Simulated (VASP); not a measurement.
# Si in VASP: further runs, part 2 of 2

VASP 6.6.1. Earlier steps stand in the parts before.

**3. Single point, PBE**

The input, INCAR:

```
SYSTEM = Si
PREC = Accurate
ENCUT = 520
EDIFF = 1E-7
ISMEAR = 0
SIGMA = 0.05
LREAL = .FALSE.
LASPH = .TRUE.
NELM = 100
ALGO = Normal
ISIF = 2
LWAVE = .FALSE.
LCHARG = .FALSE.
LDIPOL = .TRUE.
IDIPOL = 3
DIPOL = 0.5 0.5 0.500
GGA = PE
NBANDS = 31
```

The input, KPOINTS:

```
regular mesh
0
G
  4 4 1
  0 0 0
```

The input, POSCAR:

```
Si
1.0
    3.8512806261      0.0000000000      0.0000000000
   -1.9256403131      3.3353068593      0.0000000000
    0.0000000000      0.0000000000     28.5311591833
Si
10
Direct
    0.3333333333      0.6666666667      0.2628704972
    0.6666666667      0.3333333333      0.2909490525
    0.6666666667      0.3333333333      0.3744156098
    0.3333333333      0.6666666667      0.4024941651
    0.3333333333      0.6666666667      0.4859607223
    0.6666666667      0.3333333333      0.5140392777
    0.6666666667      0.3333333333      0.5975058349
    0.3333333333      0.6666666667      0.6255843902
    0.3333333333      0.6666666667      0.7090509475
    0.6666666667      0.3333333333      0.7371295028
```

Potentials or basis: VASP PAW PBE potentials, release 64 (Si).

The run is started by

```sh
$ cat potpaw_PBE.64/Si/POTCAR > POTCAR
$ mpirun -np 1 vasp_std > vasp.out
```

OUTCAR:

```text
SYSTEM = Si
   PREC = Accurate
   ENCUT = 520
   EDIFF = 1E-7
   ISMEAR = 0
   LREAL = .FALSE.
   LASPH = .TRUE.
   NELM = 100
   ISIF = 2
   GGA = PE

 ion  position               nearest neighbor table
   1  0.333  0.667  0.263-   2 2.36   2 2.36   2 2.36
   2  0.667  0.333  0.291-   1 2.36   1 2.36   1 2.36   3 2.38
   3  0.667  0.333  0.374-   4 2.36   4 2.36   4 2.36   2 2.38
   4  0.333  0.667  0.402-   3 2.36   3 2.36   3 2.36   5 2.38
   5  0.333  0.667  0.486-   6 2.36   6 2.36   6 2.36   4 2.38
   6  0.667  0.333  0.514-   5 2.36   5 2.36   5 2.36   7 2.38
   7  0.667  0.333  0.598-   8 2.36   8 2.36   8 2.36   6 2.38
   8  0.333  0.667  0.626-   7 2.36   7 2.36   7 2.36   9 2.38
   9  0.333  0.667  0.709-  10 2.36  10 2.36  10 2.36   8 2.38
  10  0.667  0.333  0.737-   9 2.36   9 2.36   9 2.36

  LATTYP: Found a hexagonal cell.
 ALAT       =     3.8512806261
 C/A-ratio  =     7.4082264974

  Lattice vectors:

 A1 = (   3.8512806261,   0.0000000000,   0.0000000000)
 A2 = (  -1.9256403131,   3.3353068593,   0.0000000000)
 A3 = (   0.0000000000,   0.0000000000,  28.5311591833)

Analysis of symmetry for initial positions (statically):
=====================================================================
 Subroutine PRICEL returns:
 Original cell was already a primitive cell.

 Routine SETGRP: Setting up the symmetry group for a
 hexagonal supercell.

 Subroutine GETGRP returns: Found 12 space group operations
 (whereof 12 operations were pure point group operations)
 out of a pool of 24 trial point group operations.

The static configuration has the point symmetry D_3d.

Analysis of symmetry for dynamics (positions and initial velocities):
=====================================================================
 Subroutine PRICEL returns:
[... 134 lines left out ...]
   LRPA    =     F    only Hartree local field effects (RPA)
 non-spin polarized calculation
 Gauss-broadening in eV      SIGMA  =   0.05
  energy-cutoff  :      520.00
  volume of cell :      366.49
 maximum number of plane-waves:      9903
 NGX is ok and might be reduce to    30
   NGX = 15   NGY = 15   NGZ =107

 number of electron      40.0000003 magnetization

 dipolmoment           0.000000      0.000000     -0.000000 electrons x Angstroem

 Free energy of the ion-electron system (eV)
  ---------------------------------------------------
  ext. energy  EPLUGINS =         0.00000000
  ---------------------------------------------------
  free energy    TOTEN  =       -50.97406985 eV

  energy without entropy =      -50.96652061  energy(sigma->0) =      -50.97029523

 E-fermi :   0.9523     XC(G=0):  -5.7327

 val. band max:        0.9156084897   @ k =   0.2500  -0.0000   0.0000
 cond. band min:       1.0551179941   @ k =   0.2500   0.2500   0.0000
 fundamental gap:      0.1395095044
 Fermi energy:         0.9522510624

 k-point     1 :       0.0000    0.0000    0.0000
  band No.  band energies     occupation
      1     -10.8306      2.00000
      2     -10.4293      2.00000
      3      -9.8799      2.00000
      4      -9.2415      2.00000
      5      -8.8169      2.00000
      6      -5.4635      2.00000
[... 125 lines left out ...]
     30       5.5628      0.00000
     31       5.5957      0.00000

------------------------ aborting loop because EDIFF is reached ----------------------------------------

 vacuum level on the upper side and lower side of the slab       (xc-potential included)        -0.093        -0.093

  FORCE on cell =-STRESS in cart. coord.  units (eV):
  Direction    XX          YY          ZZ          XY          YZ          ZX
  --------------------------------------------------------------------------------------
  -------------------------------------------------------------------------------------
  Total        0.5112263      0.5112263     -1.0685287     -0.0000000      0.0000000      0.0000000
  in kB        2.2349273      2.2349273     -4.6712853     -0.0000000      0.0000000      0.0000000
  external PRESSURE =      -0.0671436 kB  Pullay stress =       0.0000000 kB

 VOLUME and BASIS-vectors are now :
 -----------------------------------------------------------------------------
  energy-cutoff  :      520.00
  volume of cell :      366.49
      direct lattice vectors                 reciprocal lattice vectors
     3.851280626  0.000000000  0.000000000     0.259653891  0.149911244  0.000000000
    -1.925640313  3.335306859  0.000000000     0.000000000  0.299822488  0.000000000
     0.000000000  0.000000000 28.531159183     0.000000000  0.000000000  0.035049400

 POSITION                                       TOTAL-FORCE (eV/Angst)
 -----------------------------------------------------------------------------------
     -0.00000      2.22354      7.50000        -0.000000      0.000000      0.423905
      1.92564      1.11177      8.30111         0.000000      0.000000     -0.450353
      1.92564      1.11177     10.68251         0.000000      0.000000      0.050570
     -0.00000      2.22354     11.48363        -0.000000     -0.000000      0.075173
     -0.00000      2.22354     13.86502         0.000000     -0.000000     -0.124562
      1.92564      1.11177     14.66614        -0.000000      0.000000      0.124562
      1.92564      1.11177     17.04753         0.000000      0.000000     -0.075173
     -0.00000      2.22354     17.84865         0.000000      0.000000     -0.050570
     -0.00000      2.22354     20.23005        -0.000000      0.000000      0.450353
      1.92564      1.11177     21.03116        -0.000000      0.000000     -0.423905
 -----------------------------------------------------------------------------------
    total drift:                               -0.000000     -0.000000      0.000000

  FREE ENERGIE OF THE ION-ELECTRON SYSTEM (eV)
  ---------------------------------------------------
  free  energy   TOTEN  =       -50.9740698500 eV

  energy  without entropy=      -50.9665206077  energy(sigma->0) =      -50.97029523

 vacuum level on the upper side and lower side of the slab         5.776         5.776
```

stdout:

```text
POSCAR found type information on POSCAR Si
 POSCAR found :  1 types and      10 ions
 scaLAPACK will be used
 LDA part: xc-table for (Slater+PW92), standard interpolation
 POSCAR, INCAR and KPOINTS ok, starting setup
 FFT: planning ... GRIDC
 FFT: planning ... GRID_SOFT
 FFT: planning ... GRID
 WAVECAR not read
 entering main loop
```

Run time: 3.7 min. Hardware: 1 thread of Intel Xeon 8259CL, shared host; peak memory 0.43 GiB.

What came out:

```
Free energy            : -50.9741 eV
Largest force          : 0.450 eV/Å
Band gap on the k mesh : zero (bands 20 and 21 overlap by 0.23 eV)
```

Forces on the atoms (eV/Å):
```
Si   0.000  0.000  0.424
Si   0.000  0.000 -0.450
Si   0.000  0.000  0.051
Si   0.000  0.000  0.075
Si   0.000  0.000 -0.125
Si   0.000  0.000  0.125
Si   0.000  0.000 -0.075
Si   0.000  0.000 -0.051
Si   0.000  0.000  0.450
Si   0.000  0.000 -0.424
```

Caveat: the k points lie up to 0.47 Å⁻¹ apart.

**4. Single point, PBE**

The input, INCAR:

```
SYSTEM = Si
ALGO     = Normal         ! electronic algorithm
DIPOL    = 0.5 0.5 0.500
EDIFF    = 1E-7           ! SCF threshold, eV
ENCUT    = 520            ! plane-wave cutoff, eV
GGA      = PE             ! functional
IDIPOL   = 3            
ISIF     = 2              ! what is computed and relaxed
ISMEAR   = 0              ! smearing method
ISYM     = 0            
LASPH    = .TRUE.         ! aspherical terms in the spheres
LCHARG   = .FALSE.        ! write CHGCAR
LDIPOL   = .TRUE.       
LREAL    = .FALSE.        ! projectors in reciprocal space
LWAVE    = .FALSE.        ! write WAVECAR
NBANDS   = 31             ! bands
NELM     = 80             ! most SCF steps
PREC     = Accurate       ! precision mode
SIGMA    = 0.05           ! smearing width, eV
```

The input, KPOINTS:

```
k-points
0
G
  1 9 1
  0 0 0
```

POSCAR is that of step 3.

The run is started by

```sh
$ cat potpaw_PBE.64/Si/POTCAR > POTCAR
$ mpirun -np 1 vasp_std > vasp.out
```

Run time: 3.9 min. Hardware: 1 thread of Intel Xeon 8259CL, shared host; peak memory 0.44 GiB.

Results (log left out):

| Property | Result |
| --- | --- |
| Free energy | -38.1105 eV |
| Largest force | 0.978 eV/Å |
| Band gap on the k mesh | zero (bands 20 and 21 overlap by 0.20 eV) |

Forces on the atoms (eV/Å):
```
Si   0.000  0.023  0.445
Si   0.000  0.142 -0.968
Si   0.000 -0.048  0.503
Si   0.000 -0.066 -0.243
Si   0.000 -0.094  0.102
Si   0.000  0.094 -0.102
Si   0.000  0.066  0.243
Si   0.000  0.048 -0.503
Si   0.000 -0.142  0.968
Si   0.000 -0.023 -0.445
```

Levels at points of the mesh, in eV from the Fermi level:
```
           k point  band 18  band 19  band 20  band 21  band 22  band 23
(0.00, 0.00, 0.00)    -0.12     0.02     0.04     0.51     1.06     1.55
```

Caveat: the k points lie up to 1.63 Å⁻¹ apart.

**5. Overview**

| k mesh | gap on the mesh (eV) | largest force (eV/Å) |
| --- | --- | --- |
| 1 × 1 × 1 | - | 2.54 |
| 4 × 4 × 1 | none | 0.45 |
| 1 × 9 × 1 | none | 0.98 |

Alike in all rows: task single point; level PBE; potentials or basis VASP PAW PBE potentials, release 64 (Si); no spin polarisation; cell as given; cutoff (eV) 520; smearing gaussian 0.05 eV.

Caveats: all runs use coarse meshes.

Total energies depend on the potentials used, so only differences within one code and one set of settings carry meaning.
